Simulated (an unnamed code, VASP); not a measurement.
**Cross-check of MnAs between VASP and the unnamed code**

Wanted: the spread between two codes on one cell, functional and k mesh.

Calculated with the unnamed code; plane waves, with VASP 6.6.1 beside it; relaxation of cell and atoms at LDA, DFT+U.

### Step 1. The starting structure

The structure is hexagonal, space group P6_3/mmc (No. 194). The conventional cell has a = 3.756 Å, b = 3.756 Å, c = 5.762 Å, α = 90.00°, β = 90.00°, γ = 120.00°. As has 6 Mn at 2.60 Å nearest. Nearest to Mn lie 6 As at 2.60 Å and 2 Mn at 2.88 Å. Farther neighbours are not listed.

As a file:

```
As Mn
1.0
     3.75582    0.00000    0.00000
    -1.87791    3.25264    0.00000
     0.00000    0.00000    5.76189
As Mn
2 2
Direct
  0.33333 0.66667 0.25000
  0.66667 0.33333 0.75000
  0.00000 0.00000 0.50000
  0.00000 0.00000 0.00000
```

### Step 2. VASP: relaxation of cell and atoms, LDA, DFT+U

The relaxed volume is the usual yardstick between codes: its relative difference is about their pressure difference at one cell divided by the bulk modulus.

Lines of VASP's logs that name or quote its potential files are left out.

INCAR

```
SYSTEM = MnAs
PREC = Accurate
ENCUT = 450
EDIFF = 1E-06
NELM = 100
ISMEAR = 1
SIGMA = 0.15
LREAL = .FALSE.
ALGO = Normal
GGA = CA
NBANDS = 31
ISPIN = 2
MAGMOM = 0 0 4 4
LDAU = .TRUE.
LDAUTYPE = 2
LDAUL = -1 2
LDAUU = 0 3.9
LDAUJ = 0 0
LDAUPRINT = 1
LASPH = .TRUE.
LMAXMIX = 4
LORBIT = 11
LWAVE = .FALSE.
LCHARG = .FALSE.
KPAR = 8
IBRION = 2
NSW = 50
ISIF = 3
EDIFFG = -0.006
```

POSCAR

```
MnAs
1.0
    3.7558239686      0.0000000000      0.0000000000
   -1.8779119843      3.2526389689      0.0000000000
    0.0000000000      0.0000000000      5.7618927829
As Mn
2 2
Direct
    0.3333333333      0.6666666667      0.2500000000
    0.6666666667      0.3333333333      0.7500000000
    0.0000000000      0.0000000000      0.5000000000
    0.0000000000      0.0000000000      0.0000000000
```

KPOINTS

```
Automatic mesh
0
Gamma
12 12 6
0 0 0
```

PAW data sets: As and Mn_pv (LDA family, release 64).

Launch:

```console
$ mpirun -np 8 vasp_std
```

Numbers of over 12 decimals in the logs are rounded to 6 here.

What it wrote:

```text
[banner, memory and clock lines left out]
running    8 mpi-ranks, on    1 nodes
 distrk:  each k-point on    1 cores,    8 groups
 distr:  one band on    1 cores,    1 groups

 POSCAR found type information on POSCAR AsMn
 POSCAR found :  2 types and       4 ions
|                                                                             |
|           W    W    AA    RRRRR   N    N  II  N    N   GGGG   !!!           |
|           W    W   A  A   R    R  NN   N  II  NN   N  G    G  !!!           |
|           W    W  A    A  R    R  N N  N  II  N N  N  G       !!!           |
|           W WW W  AAAAAA  RRRRR   N  N N  II  N  N N  G  GGG   !            |
|           WW  WW  A    A  R   R   N   NN  II  N   NN  G    G                |
|           W    W  A    A  R    R  N    N  II  N    N   GGGG   !!!           |
|                                                                             |
|     For optimal performance we recommend to set                             |
|       NCORE = 2 up to number-of-cores-per-socket                            |
|     NCORE specifies how many cores store one orbital (NPAR=cpu/NCORE).      |
|     This setting can greatly improve the performance of VASP for DFT.       |
|     The default, NCORE=1 might be grossly inefficient on modern             |
|     multi-core architectures or massively parallel machines. Do your        |
|     Unfortunately you need to use the default for GW and RPA                |
|     calculations (for HF NCORE is supported but not extensively tested      |
|     yet).                                                                   |
|                                                                             |

 LDA part: xc-table for (Slater(with rela. corr.)+CA(PZ))
 , standard interpolation
 POSCAR, INCAR and KPOINTS ok, starting setup
 FFT: planning ... GRIDC
 FFT: planning ... GRID_SOFT
 FFT: planning ... GRID
 WAVECAR not read
 entering main loop
       N       E                     dE             d eps       ncg     rms          rms(c)
DAV:   1     0.328571780481E+03    0.32857E+03   -0.18000E+04 10048   0.112E+03
DAV:   2    -0.788100741287E+01   -0.33645E+03   -0.31973E+03  9655   0.343E+02
DAV:   3    -0.264858240543E+02   -0.18605E+02   -0.18261E+02 11242   0.890E+01
DAV:   4    -0.267921964771E+02   -0.30637E+00   -0.30599E+00 10117   0.112E+01
DAV:   5    -0.267962388586E+02   -0.40424E-02   -0.40423E-02 11049   0.140E+00    0.156E+01
DAV:   6    -0.268936519910E+02   -0.97413E-01   -0.18644E+01 10292   0.477E+01    0.195E+01
DAV:   7    -0.261863562849E+02    0.70730E+00   -0.39246E+00 10271   0.222E+01    0.746E+00
DAV:   8    -0.262315733823E+02   -0.45217E-01   -0.27038E-01 10752   0.413E+00    0.429E+00
DAV:   9    -0.261993701995E+02    0.32203E-01   -0.46657E-02 11231   0.196E+00    0.156E+00
DAV:  10    -0.262190050469E+02   -0.19635E-01   -0.17257E-02 10942   0.140E+00    0.298E-01
DAV:  11    -0.262195160061E+02   -0.51096E-03   -0.18139E-03 10720   0.299E-01    0.140E-01
DAV:  12    -0.262195834707E+02   -0.67465E-04   -0.10984E-04 10091   0.873E-02    0.626E-02
DAV:  13    -0.262196045719E+02   -0.21101E-04   -0.67255E-05 11168   0.484E-02    0.385E-02
DAV:  14    -0.262196143697E+02   -0.97979E-05   -0.77300E-06 10842   0.241E-02    0.207E-02
DAV:  15    -0.262196162167E+02   -0.18470E-05   -0.30760E-06  8899   0.141E-02    0.582E-03
DAV:  16    -0.262196164699E+02   -0.25318E-06   -0.93896E-07  5333   0.658E-03
   1 F= -.26219616E+02 E0= -.26219804E+02  d E =-.262196E+02  mag=     7.9294
[...]
2 F= -.26220842E+02 E0= -.26221099E+02  d E =-.122599E-02  mag=     7.9225
[...]
3 F= -.26220852E+02 E0= -.26221118E+02  d E =-.123516E-02  mag=     7.9213
[...]
4 F= -.26220856E+02 E0= -.26221119E+02  d E =-.123957E-02  mag=     7.9217
[...]
5 F= -.26221237E+02 E0= -.26221552E+02  d E =-.381241E-03  mag=     7.9294
[...]
6 F= -.26221274E+02 E0= -.26221616E+02  d E =-.417921E-03  mag=     7.9344
 curvature:  -0.98 expect dE=-0.405E-04 dE for cont linesearch -0.118E-04
 ZBRENT: interpolating
 opt :   1.5676  next Energy=   -26.221284 (dE=-0.428E-03)
 bond charge predicted
       N       E                     dE             d eps       ncg     rms          rms(c)
DAV:   1    -0.262214495120E+02   -0.17477E-03   -0.42604E-03 10859   0.503E-01    0.117E-01
DAV:   2    -0.262213251201E+02    0.12439E-03   -0.45324E-04 10341   0.253E-01    0.104E-01
DAV:   3    -0.262213021945E+02    0.22926E-04   -0.28613E-05 10173   0.627E-02    0.312E-02
DAV:   4    -0.262212887203E+02    0.13474E-04   -0.19677E-05 11104   0.263E-02    0.146E-02
DAV:   5    -0.262212859891E+02    0.27312E-05   -0.59288E-06  9932   0.243E-02    0.621E-03
DAV:   6    -0.262212858928E+02    0.96262E-07   -0.77185E-07  4768   0.620E-03
   7 F= -.26221286E+02 E0= -.26221622E+02  d E =-.429858E-03  mag=     7.9331
 curvature:  -0.86 expect dE=-0.889E-06 dE for cont linesearch -0.433E-06
 trial: gam= 0.00000 g(F)=  0.391E-48 g(S)=  0.104E-05 ort =-0.183E-04 (trialstep = 0.113E+01)
 search vector abs. value=  0.104E-05
 reached required accuracy - stopping structural energy minimisation
```

OUTCAR, selected parts (step 2):

```text
ion  position               nearest neighbor table
   1  0.333  0.667  0.250-   3 2.60   4 2.60   3 2.60   4 2.60   3 2.60   4 2.60
   2  0.667  0.333  0.750-   3 2.60   4 2.60   3 2.60   4 2.60   3 2.60   4 2.60
   3  0.000  0.000  0.500-   1 2.60   2 2.60   1 2.60   2 2.60   2 2.60   1 2.60   4 2.88   4 2.88

  LATTYP: Found a hexagonal cell.
 ALAT       =     3.7558239686
 C/A-ratio  =     1.5341221610

 Subroutine GETGRP returns: Found 24 space group operations
 (whereof 12 operations were pure point group operations)

The static configuration has the point symmetry D_3d.
 The point group associated with its full space group is D_6h.

 Found     76 irreducible k-points:

   k-points           NKPTS =     76   k-points in BZ     NKDIM =     76   number of bands    NBANDS=     31

   dimension x,y,z NGX =    28 NGY =   28 NGZ =   40
   dimension x,y,z NGXF=    56 NGYF=   56 NGZF=   80

   ENCUT  =  450.0 eV  33.07 Ry    5.75 a.u.   6.50  6.50  9.97*2*pi/ulx,y,z

   NELECT =      36.0000    total number of electrons

 k-points in reciprocal lattice and weights: Automatic mesh
   0.00000000  0.00000000  0.00000000       0.001
   0.08333333 -0.00000000  0.00000000       0.007
   0.16666667 -0.00000000  0.00000000       0.007
   0.25000000  0.00000000  0.00000000       0.007
   0.33333333 -0.00000000  0.00000000       0.007
   0.41666667 -0.00000000  0.00000000       0.007
   0.50000000  0.00000000  0.00000000       0.003
   0.08333333  0.08333333  0.00000000       0.007
   0.16666667  0.08333333  0.00000000       0.014
[...]
0.33333333  0.25000000  0.50000000       0.014
   0.33333333  0.33333333  0.50000000       0.002

atom =   3  type =  2  l = 2

 onsite density matrix

spin component  1

[...]
0.0837  0.0000  0.0000 -0.0653 -0.0000
  0.0000  0.1255  0.0000 -0.0000 -0.0653
  0.0000  0.0000  0.0687  0.0000 -0.0000
 -0.0653 -0.0000  0.0000  0.1255  0.0000
 -0.0000 -0.0653 -0.0000  0.0000  0.0837

 occupancies and eigenvectors

  o =  0.0360  v =  0.0000  0.0000  0.0000  0.0000  0.0000  0.0000 -0.5896 -0.0000  0.0000 -0.8077      0.0000  0.0000  0.0000  0.0000  0.0000  0.0000  0.0000  0.0000  0.0000  0.0000
  o =  0.0360  v =  0.0000  0.0000  0.0000  0.0000  0.0000 -0.8077 -0.0000 -0.0000 -0.5896 -0.0000      0.0000  0.0000  0.0000  0.0000  0.0000  0.0000  0.0000  0.0000  0.0000  0.0000
  o =  0.0687  v =  0.0000  0.0000  0.0000  0.0000  0.0000 -0.0000  0.0000 -1.0000 -0.0000  0.0000      0.0000  0.0000  0.0000  0.0000  0.0000  0.0000  0.0000  0.0000  0.0000  0.0000
  o =  0.1731  v =  0.0000  0.0000  0.0000  0.0000  0.0000 -0.0000  0.8077  0.0000  0.0000 -0.5896      0.0000  0.0000  0.0000  0.0000  0.0000  0.0000  0.0000  0.0000  0.0000  0.0000
  o =  0.1731  v =  0.0000  0.0000  0.0000  0.0000  0.0000 -0.5896 -0.0000 -0.0000  0.8077  0.0000      0.0000  0.0000  0.0000  0.0000  0.0000  0.0000  0.0000  0.0000  0.0000  0.0000
  o =  0.8722  v =  0.0000  0.8194 -0.0000  0.0000 -0.5732  0.0000  0.0000  0.0000  0.0000  0.0000      0.0000  0.0000  0.0000  0.0000  0.0000  0.0000  0.0000  0.0000  0.0000  0.0000
  o =  0.8722  v =  0.5732  0.0000  0.0000 -0.8194 -0.0000  0.0000  0.0000  0.0000  0.0000  0.0000      0.0000  0.0000  0.0000  0.0000  0.0000  0.0000  0.0000  0.0000  0.0000  0.0000
  o =  0.9181  v =  0.0000  0.0000  1.0000  0.0000  0.0000  0.0000  0.0000  0.0000  0.0000  0.0000      0.0000  0.0000  0.0000  0.0000  0.0000  0.0000  0.0000  0.0000  0.0000  0.0000
  o =  0.9191  v =  0.0000  0.5732 -0.0000  0.0000  0.8194  0.0000  0.0000  0.0000  0.0000  0.0000      0.0000  0.0000  0.0000  0.0000  0.0000  0.0000  0.0000  0.0000  0.0000  0.0000
  o =  0.9191  v = -0.8194  0.0000  0.0000 -0.5732 -0.0000  0.0000  0.0000  0.0000  0.0000  0.0000      0.0000  0.0000  0.0000  0.0000  0.0000  0.0000  0.0000  0.0000  0.0000  0.0000

 average (electrostatic) potential at core
       1 -51.2087       2 -51.2087       3 -69.2119       4 -69.2119

 E-fermi :   6.6145

 spin component 1
 k-point     1 :       0.0000    0.0000    0.0000
  band No.  band energies     occupation
    ...
     15       1.9954      1.00000
     16       1.9954      1.00000
     17       2.6213      1.00000
     18       2.6213      1.00000
     19       3.9148      1.00000
     20       7.0490     -0.00016
     21       7.0490     -0.00016
     22       7.8833     -0.00000
     23       8.6095     -0.00000
     24       8.6095     -0.00000
    ...

 k-point     2 :       0.0833   -0.0000    0.0000
  band No.  band energies     occupation
    ...
     16       2.0200      1.00000
     17       2.5958      1.00000
     18       2.6191      1.00000
     19       3.9065      1.00000
     20       6.3653      1.02025
     21       6.8242     -0.03184
     22       7.9440     -0.00000
     23       7.9959     -0.00000
     24       8.6519     -0.00000
     25      10.8244      0.00000
    ...

 k-point     3 :       0.1667   -0.0000    0.0000
  band No.  band energies     occupation
    ...
     17       2.5364      1.00000
     18       2.6129      1.00000
     19       3.8801      1.00000
     20       5.1244      1.00000
     21       6.2953      1.00517
     22       7.0310     -0.00031
     23       8.0421     -0.00000
     24       8.7279     -0.00000
     25      11.3188      0.00000
     26      12.4398      0.00000
    ...

 k-point     4 :       0.2500    0.0000    0.0000
  band No.  band energies     occupation
    ...
     18       2.6045      1.00000
     19       3.8271      1.00000
     20       4.0336      1.00000
     21       5.6734      1.00000
     22       6.0603      1.00000
     23       7.9357     -0.00000
     24       8.7926     -0.00000
     25      11.0803      0.00000
     26      12.1979      0.00000
     27      12.2427      0.00000
    ...

 k-point     5 :       0.3333   -0.0000    0.0000
  band No.  band energies     occupation
    ...
     18       2.5965      1.00000
     19       3.3336      1.00000
     20       3.7191      1.00000
     21       5.0931      1.00000
     22       5.1875      1.00000
     23       7.4332     -0.00000
     24       8.8388     -0.00000
     25      10.8071      0.00000
     26      11.6249      0.00000
     27      11.7550      0.00000
    ...

 k-point     6 :       0.4167   -0.0000    0.0000
  band No.  band energies     occupation
    ...
     18       2.5911      1.00000
     19       2.9380      1.00000
     20       3.4955      1.00000
     21       4.5358      1.00000
     22       4.6595      1.00000
     23       6.8020     -0.03536
     24       8.8663     -0.00000
     25      10.6879      0.00000
     26      11.1304      0.00000
     27      11.7423      0.00000
    ...

  Total       -0.0034722     -0.0034722     -0.0078795      0.0000000      0.0000000      0.0000000
  in kB       -0.0793488     -0.0793488     -0.1800677      0.0000000      0.0000000      0.0000000
  external PRESSURE =      -0.1129217 kB  Pullay stress =       0.0000000 kB

  energy-cutoff  :      450.00
  volume of cell :       70.11
      direct lattice vectors                 reciprocal lattice vectors
     3.737998036  0.000000000  0.000000000     0.267522880  0.154454407  0.000000000
    -1.868999018  3.237201259  0.000000000    -0.000000000  0.308908814 -0.000000000
    -0.000000000  0.000000000  5.793817539     0.000000000 -0.000000000  0.172597772

 POSITION                                       TOTAL-FORCE (eV/Angst)
 -----------------------------------------------------------------------------------
     -0.00000      2.15813      1.44845        -0.000000     -0.000000     -0.000000
      1.86900      1.07907      4.34536        -0.000000      0.000000      0.000000
     -0.00000      0.00000      2.89691         0.000000     -0.000000      0.000000
      0.00000      0.00000      0.00000         0.000000      0.000000      0.000000
 -----------------------------------------------------------------------------------
    total drift:                               -0.000000      0.000000      0.000000

  FREE ENERGIE OF THE ION-ELECTRON SYSTEM (eV)
  ---------------------------------------------------
  free  energy   TOTEN  =       -26.2212858928 eV

  energy  without entropy=      -26.2222931324  energy(sigma->0) =      -26.22162164

 reached required accuracy - stopping structural energy minimisation

 total charge
# of ion       s       p       d       tot
------------------------------------------
    1        1.247   1.554   0.036   2.836
    2        1.247   1.554   0.036   2.836
    3        0.293   6.253   4.966  11.512
    4        0.293   6.253   4.966  11.512
--------------------------------------------------
tot          3.080  15.614  10.003  28.697

 magnetization (x)
# of ion       s       p       d       tot
------------------------------------------
    1        0.019  -0.201   0.010  -0.172
    2        0.019  -0.201   0.010  -0.172
    3        0.036   0.027   4.005   4.068
    4        0.036   0.027   4.005   4.068
--------------------------------------------------
tot          0.110  -0.347   8.030   7.793

[... 6 further parts left out ...]
```

A U on the itinerant d states of such a compound is hard to justify; it moves the bands at the Fermi level and favours large moments.

(Part 1 of 2 ends here.)

[Lines on the potential files, build, host, timing and source positions are cut from VASP's logs without a mark.]

[Logs are printed without paths, hosts, clocks, repeated set-up lines and the standing remarks that a program may print on its own settings, such as how far it seeks lower states.]

[Hosts, paths, dates, database ids (printed as entryN), source tags and the programs' standing remarks are cut or masked in the printed files.]
